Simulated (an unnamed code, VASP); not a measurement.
## Bi2Te2PbS2: VASP beside the unnamed code

Wanted: the spread between two codes on one cell, functional and k mesh. Valence electrons are named where the data sets of a main pair hold unlike numbers.

Method: plane waves, with VASP 6.6.1 beside it; PBEsol, LDA and RPBE, in the unnamed code.

### Step 1. The structure

The cell holds 7 atoms: 2 Te, 2 Bi, 2 S and 1 Pb. Its edges and angles: a = 4.270 Å, b = 4.270 Å, c = 18.454 Å, α = 90.0°, β = 90.0°, γ = 120.0°. It derives from Bi2Te2PbS2 (Aleksite 7 layer). As first built, before any earlier steps moved the atoms or strained the cell (in the runner's words): kind sheets cut from a layered crystal; sheets 1. Vacuum lies along c.

Coordinates:

```xyz
7
Lattice="4.2701 0.0000 0.0000 -2.1351 3.6980 0.0000 0.0000 0.0000 18.4540" Properties=species:S:1:pos:R:3
Te    2.1351    1.2327   14.4540
Te    2.1351    1.2327    4.0000
Bi    0.0000    0.0000   12.6733
Bi    0.0000    2.4653    5.7807
S     0.0000    2.4653   10.9241
S     0.0000    0.0000    7.5299
Pb    2.1351    1.2327    9.2270
```

### Step 2. VASP: single point, PBEsol

With cell and atoms fixed, the geometry can't cause a difference; cores, projectors, grids and the points listed under the comparison can.

Lines of VASP's logs that name or quote its potential files are left out.

Contents of INCAR:

```
SYSTEM = Bi2Te2PbS2
PREC = Normal
ENCUT = 350
EDIFF = 1E-06
NELM = 120
ISMEAR = 0
SIGMA = 0.05
LREAL = .FALSE.
ALGO = Normal
GGA = PS
NBANDS = 26
LORBIT = 11
LWAVE = .FALSE.
LCHARG = .FALSE.
KPAR = 4
IDIPOL = 3
LDIPOL = .TRUE.
DIPOL = 0.5 0.5 0.5
LVHAR = .TRUE.
LVACPOTAV = .TRUE.
```

Contents of POSCAR:

```
Bi2Te2PbS2
1.0
    4.2701000000      0.0000000000      0.0000000000
   -2.1350500000      3.6980150770      0.0000000000
    0.0000000000      0.0000000000     18.4540012131
Te Bi S Pb
2 2 2 1
Direct
    0.6666666670      0.3333333330      0.7832448392
    0.6666666670      0.3333333330      0.2167551608
    0.0000000000      0.0000000000      0.6867494649
    0.3333333330      0.6666666670      0.3132505351
    0.3333333330      0.6666666670      0.5919622313
    0.0000000000      0.0000000000      0.4080377687
    0.6666666670      0.3333333330      0.5000000000
```

Contents of KPOINTS:

```
Automatic mesh
0
Gamma
9 9 1
0 0 0
```

PAW data sets: Te, Bi, S and Pb (PBE family, release 64).

Started as:

```bash
mpirun -np 4 vasp_std
```

Numbers of over 12 decimals in the logs are rounded to 6 here.

The program printed:

```text
[banner, memory and clock lines left out]
running    4 mpi-ranks, on    1 nodes
 distrk:  each k-point on    1 cores,    4 groups
 distr:  one band on    1 cores,    1 groups

 POSCAR found type information on POSCAR TeBiS Pb
 POSCAR found :  4 types and       7 ions
|                                                                             |
|               ----> ADVICE to this user running VASP <----                  |
|                                                                             |
|     You enforced a specific xc type in the INCAR file but a different       |
|     [... a line on the potential file left out ...]
|     I HOPE YOU KNOW WHAT YOU ARE DOING!                                     |
|                                                                             |

 LDA part: xc-table for (Slater+PW92), standard interpolation
 POSCAR, INCAR and KPOINTS ok, starting setup
 FFT: planning ... GRIDC
 FFT: planning ... GRID_SOFT
 FFT: planning ... GRID
 WAVECAR not read
 entering main loop
       N       E                     dE             d eps       ncg     rms          rms(c)
DAV:   1     0.183933861920E+03    0.18393E+03   -0.10902E+04   624   0.836E+02
DAV:   2    -0.870557093901E+01   -0.19264E+03   -0.18789E+03   864   0.161E+02
DAV:   3    -0.308560949636E+02   -0.22151E+02   -0.21978E+02   766   0.607E+01
DAV:   4    -0.318379802507E+02   -0.98189E+00   -0.97843E+00   956   0.138E+01
DAV:   5    -0.318532038699E+02   -0.15224E-01   -0.15193E-01   840   0.188E+00    0.122E+01
DAV:   6    -0.307660986105E+02    0.10871E+01   -0.25073E+00   790   0.726E+00    0.777E+00
DAV:   7    -0.308045306358E+02   -0.38432E-01   -0.10503E+00   724   0.414E+00    0.265E+00
DAV:   8    -0.307792970454E+02    0.25234E-01   -0.13818E-01   814   0.176E+00    0.117E+00
DAV:   9    -0.307795529943E+02   -0.25595E-03   -0.19253E-02   798   0.659E-01    0.496E-01
DAV:  10    -0.307795580930E+02   -0.50987E-05   -0.32954E-03   824   0.325E-01    0.212E-01
DAV:  11    -0.307795016072E+02    0.56486E-04   -0.35070E-04   798   0.108E-01    0.753E-02
DAV:  12    -0.307794924296E+02    0.91775E-05   -0.36938E-04   816   0.819E-02    0.361E-02
DAV:  13    -0.307794995025E+02   -0.70729E-05   -0.43815E-05   758   0.315E-02    0.283E-02
DAV:  14    -0.307795064195E+02   -0.69170E-05   -0.22513E-05   680   0.222E-02    0.847E-03
DAV:  15    -0.307795082376E+02   -0.18181E-05   -0.81219E-06   800   0.122E-02    0.888E-03
DAV:  16    -0.307795076999E+02    0.53768E-06   -0.14761E-06   512   0.687E-03
|                                                                             |
|           W    W    AA    RRRRR   N    N  II  N    N   GGGG   !!!           |
|           W    W   A  A   R    R  NN   N  II  NN   N  G    G  !!!           |
|           W    W  A    A  R    R  N N  N  II  N N  N  G       !!!           |
|           W WW W  AAAAAA  RRRRR   N  N N  II  N  N N  G  GGG   !            |
|           WW  WW  A    A  R   R   N   NN  II  N   NN  G    G                |
|           W    W  A    A  R    R  N    N  II  N    N   GGGG   !!!           |
|                                                                             |
|     Did not find any points to average over, which means that no vacuum     |
|     field-free region was found. Please increase the size of  your cell     |
|     in the dimension of the dipole correction to obtain accurate            |
|     workfunction values.                                                    |
|                                                                             |

   1 F= -.30779508E+02 E0= -.30779508E+02  d E =-.489376E-14
|                                                                             |
|           W    W    AA    RRRRR   N    N  II  N    N   GGGG   !!!           |
|           W    W   A  A   R    R  NN   N  II  NN   N  G    G  !!!           |
|           W    W  A    A  R    R  N N  N  II  N N  N  G       !!!           |
|           W WW W  AAAAAA  RRRRR   N  N N  II  N  N N  G  GGG   !            |
|           WW  WW  A    A  R   R   N   NN  II  N   NN  G    G                |
|           W    W  A    A  R    R  N    N  II  N    N   GGGG   !!!           |
|                                                                             |
|     Did not find any points to average over, which means that no vacuum     |
|     field-free region was found. Please increase the size of  your cell     |
|     in the dimension of the dipole correction to obtain accurate            |
|     workfunction values.                                                    |
|                                                                             |
```

OUTCAR, selected parts (step 2):

```text
ion  position               nearest neighbor table
   1  0.667  0.333  0.783-   3 3.04   3 3.04   3 3.04
   2  0.667  0.333  0.217-   4 3.04   4 3.04   4 3.04
   3  0.000  0.000  0.687-   5 3.02   5 3.02   5 3.02   1 3.04   1 3.04   1 3.04
   4  0.333  0.667  0.313-   6 3.02   6 3.02   6 3.02   2 3.04   2 3.04   2 3.04
   5  0.333  0.667  0.592-   7 2.99   7 2.99   7 2.99   3 3.02   3 3.02   3 3.02
   6  0.000  0.000  0.408-   7 2.99   7 2.99   7 2.99   4 3.02   4 3.02   4 3.02
   7  0.667  0.333  0.500-   5 2.99   6 2.99   5 2.99   6 2.99   6 2.99   5 2.99

  LATTYP: Found a hexagonal cell.
 ALAT       =     4.2701000000
 C/A-ratio  =     4.3216789333

 Subroutine GETGRP returns: Found 12 space group operations
 (whereof  6 operations were pure point group operations)

The static configuration has the point symmetry C_3v.
 The point group associated with its full space group is D_3d.

 Found     12 irreducible k-points:

   k-points           NKPTS =     12   k-points in BZ     NKDIM =     12   number of bands    NBANDS=     26

   dimension x,y,z NGX =    20 NGY =   20 NGZ =   84
   dimension x,y,z NGXF=    40 NGYF=   40 NGZF=  168

   ENCUT  =  350.0 eV  25.72 Ry    5.07 a.u.   6.51  6.51 28.15*2*pi/ulx,y,z

   NELECT =      38.0000    total number of electrons

 k-points in reciprocal lattice and weights: Automatic mesh
   0.00000000  0.00000000  0.00000000       0.012
   0.11111111  0.00000000  0.00000000       0.074
   0.22222222  0.00000000  0.00000000       0.074
   0.33333333  0.00000000  0.00000000       0.074
   0.44444444  0.00000000  0.00000000       0.074
   0.11111111  0.11111111  0.00000000       0.074
   0.22222222  0.11111111  0.00000000       0.148
   0.33333333  0.11111111  0.00000000       0.148
   0.44444444  0.11111111  0.00000000       0.074
   0.22222222  0.22222222  0.00000000       0.074
   0.33333333  0.22222222  0.00000000       0.148
   0.33333333  0.33333333  0.00000000       0.025

 dipolmoment           0.000000      0.000000     -0.000001 electrons x Angstroem

 average (electrostatic) potential at core
       1 -91.6850       2 -91.6850       3 -64.9583       4 -64.9583       5 -88.9949
       6 -88.9949       7 -45.1295

 E-fermi :   1.8021

 k-point     1 :       0.0000    0.0000    0.0000
  band No.  band energies     occupation
    ...
     15       1.1997      2.00000
     16       1.1997      2.00000
     17       1.2577      2.00000
     18       1.2577      2.00000
     19       1.4161      2.00000
     20       2.4618      0.00000
     21       3.4061      0.00000
     22       3.5953      0.00000
     23       3.5953      0.00000
     24       3.9836      0.00000
    ...

 k-point     2 :       0.1111    0.0000    0.0000
  band No.  band energies     occupation
    ...
     15       0.9541      2.00000
     16       1.1034      2.00000
     17       1.1862      2.00000
     18       1.4160      2.00000
     19       1.5010      2.00000
     20       2.9944      0.00000
     21       3.5848      0.00000
     22       3.7957      0.00000
     23       3.7971      0.00000
     24       4.1749      0.00000
    ...

 k-point     3 :       0.2222    0.0000    0.0000
  band No.  band energies     occupation
    ...
     15       0.5301      2.00000
     16       0.8443      2.00000
     17       1.0574      2.00000
     18       1.2302      2.00000
     19       1.4700      2.00000
     20       3.2526      0.00000
     21       3.7182      0.00000
     22       4.1414      0.00000
     23       4.5482      0.00000
     24       4.5624      0.00000
    ...

  Total       -2.7139116     -2.7139116     -2.0036756     -0.0000000      0.0000000      0.0000000
  in kB      -14.9213810    -14.9213810    -11.0164260     -0.0000000      0.0000000      0.0000000
  external PRESSURE =     -13.6197293 kB  Pullay stress =       0.0000000 kB

  energy-cutoff  :      350.00
  volume of cell :      291.41
      direct lattice vectors                 reciprocal lattice vectors
     4.270100000  0.000000000  0.000000000     0.234186553  0.135207669  0.000000000
    -2.135050000  3.698015077  0.000000000     0.000000000  0.270415339  0.000000000
     0.000000000  0.000000000 18.454001213     0.000000000  0.000000000  0.054188790

 POSITION                                       TOTAL-FORCE (eV/Angst)
 -----------------------------------------------------------------------------------
      2.13505      1.23267     14.45400        -0.000000     -0.000000     -0.167833
      2.13505      1.23267      4.00000         0.000000     -0.000000      0.167833
      0.00000      0.00000     12.67328         0.000000      0.000000     -0.037507
     -0.00000      2.46534      5.78073        -0.000000     -0.000000      0.037507
     -0.00000      2.46534     10.92407         0.000000      0.000000      0.004737
      0.00000      0.00000      7.52993         0.000000     -0.000000     -0.004737
      2.13505      1.23267      9.22700         0.000000     -0.000000      0.000000
 -----------------------------------------------------------------------------------
    total drift:                               -0.000003      0.000002     -0.000045

  FREE ENERGIE OF THE ION-ELECTRON SYSTEM (eV)
  ---------------------------------------------------
  free  energy   TOTEN  =       -30.7795076999 eV

  energy  without entropy=      -30.7795076999  energy(sigma->0) =      -30.77950770

 total charge
# of ion       s       p       d       tot
------------------------------------------
    1        1.396   1.937   0.019   3.352
    2        1.396   1.937   0.019   3.352
    3        1.810   1.547   0.139   3.496
    4        1.810   1.547   0.139   3.496
    5        1.351   2.290   0.000   3.640
    6        1.351   2.290   0.000   3.640
    7        1.801   0.941   0.119   2.862
--------------------------------------------------
tot         10.915  12.489   0.436  23.840

[... 3 further parts left out ...]
```

The gap is read on the k-mesh alone, so it is an upper bound where the band edges lie off the mesh. The data sets Bi and Pb keep the semicore shell frozen, which is cheaper and a little less accurate.

(Part 1 of 3 ends here.)

[Lines on the potential files, build, host, timing and source positions are cut from VASP's logs without a mark.]

[Logs are printed without paths, hosts, clocks, repeated set-up lines and the standing remarks that a program may print on its own settings, such as how far it seeks lower states.]

[Hosts, paths, dates, database ids (printed as entryN), source tags and the programs' standing remarks are cut or masked in the printed files.]

[VASP runs that did not converge can be left out without a line of their own.]
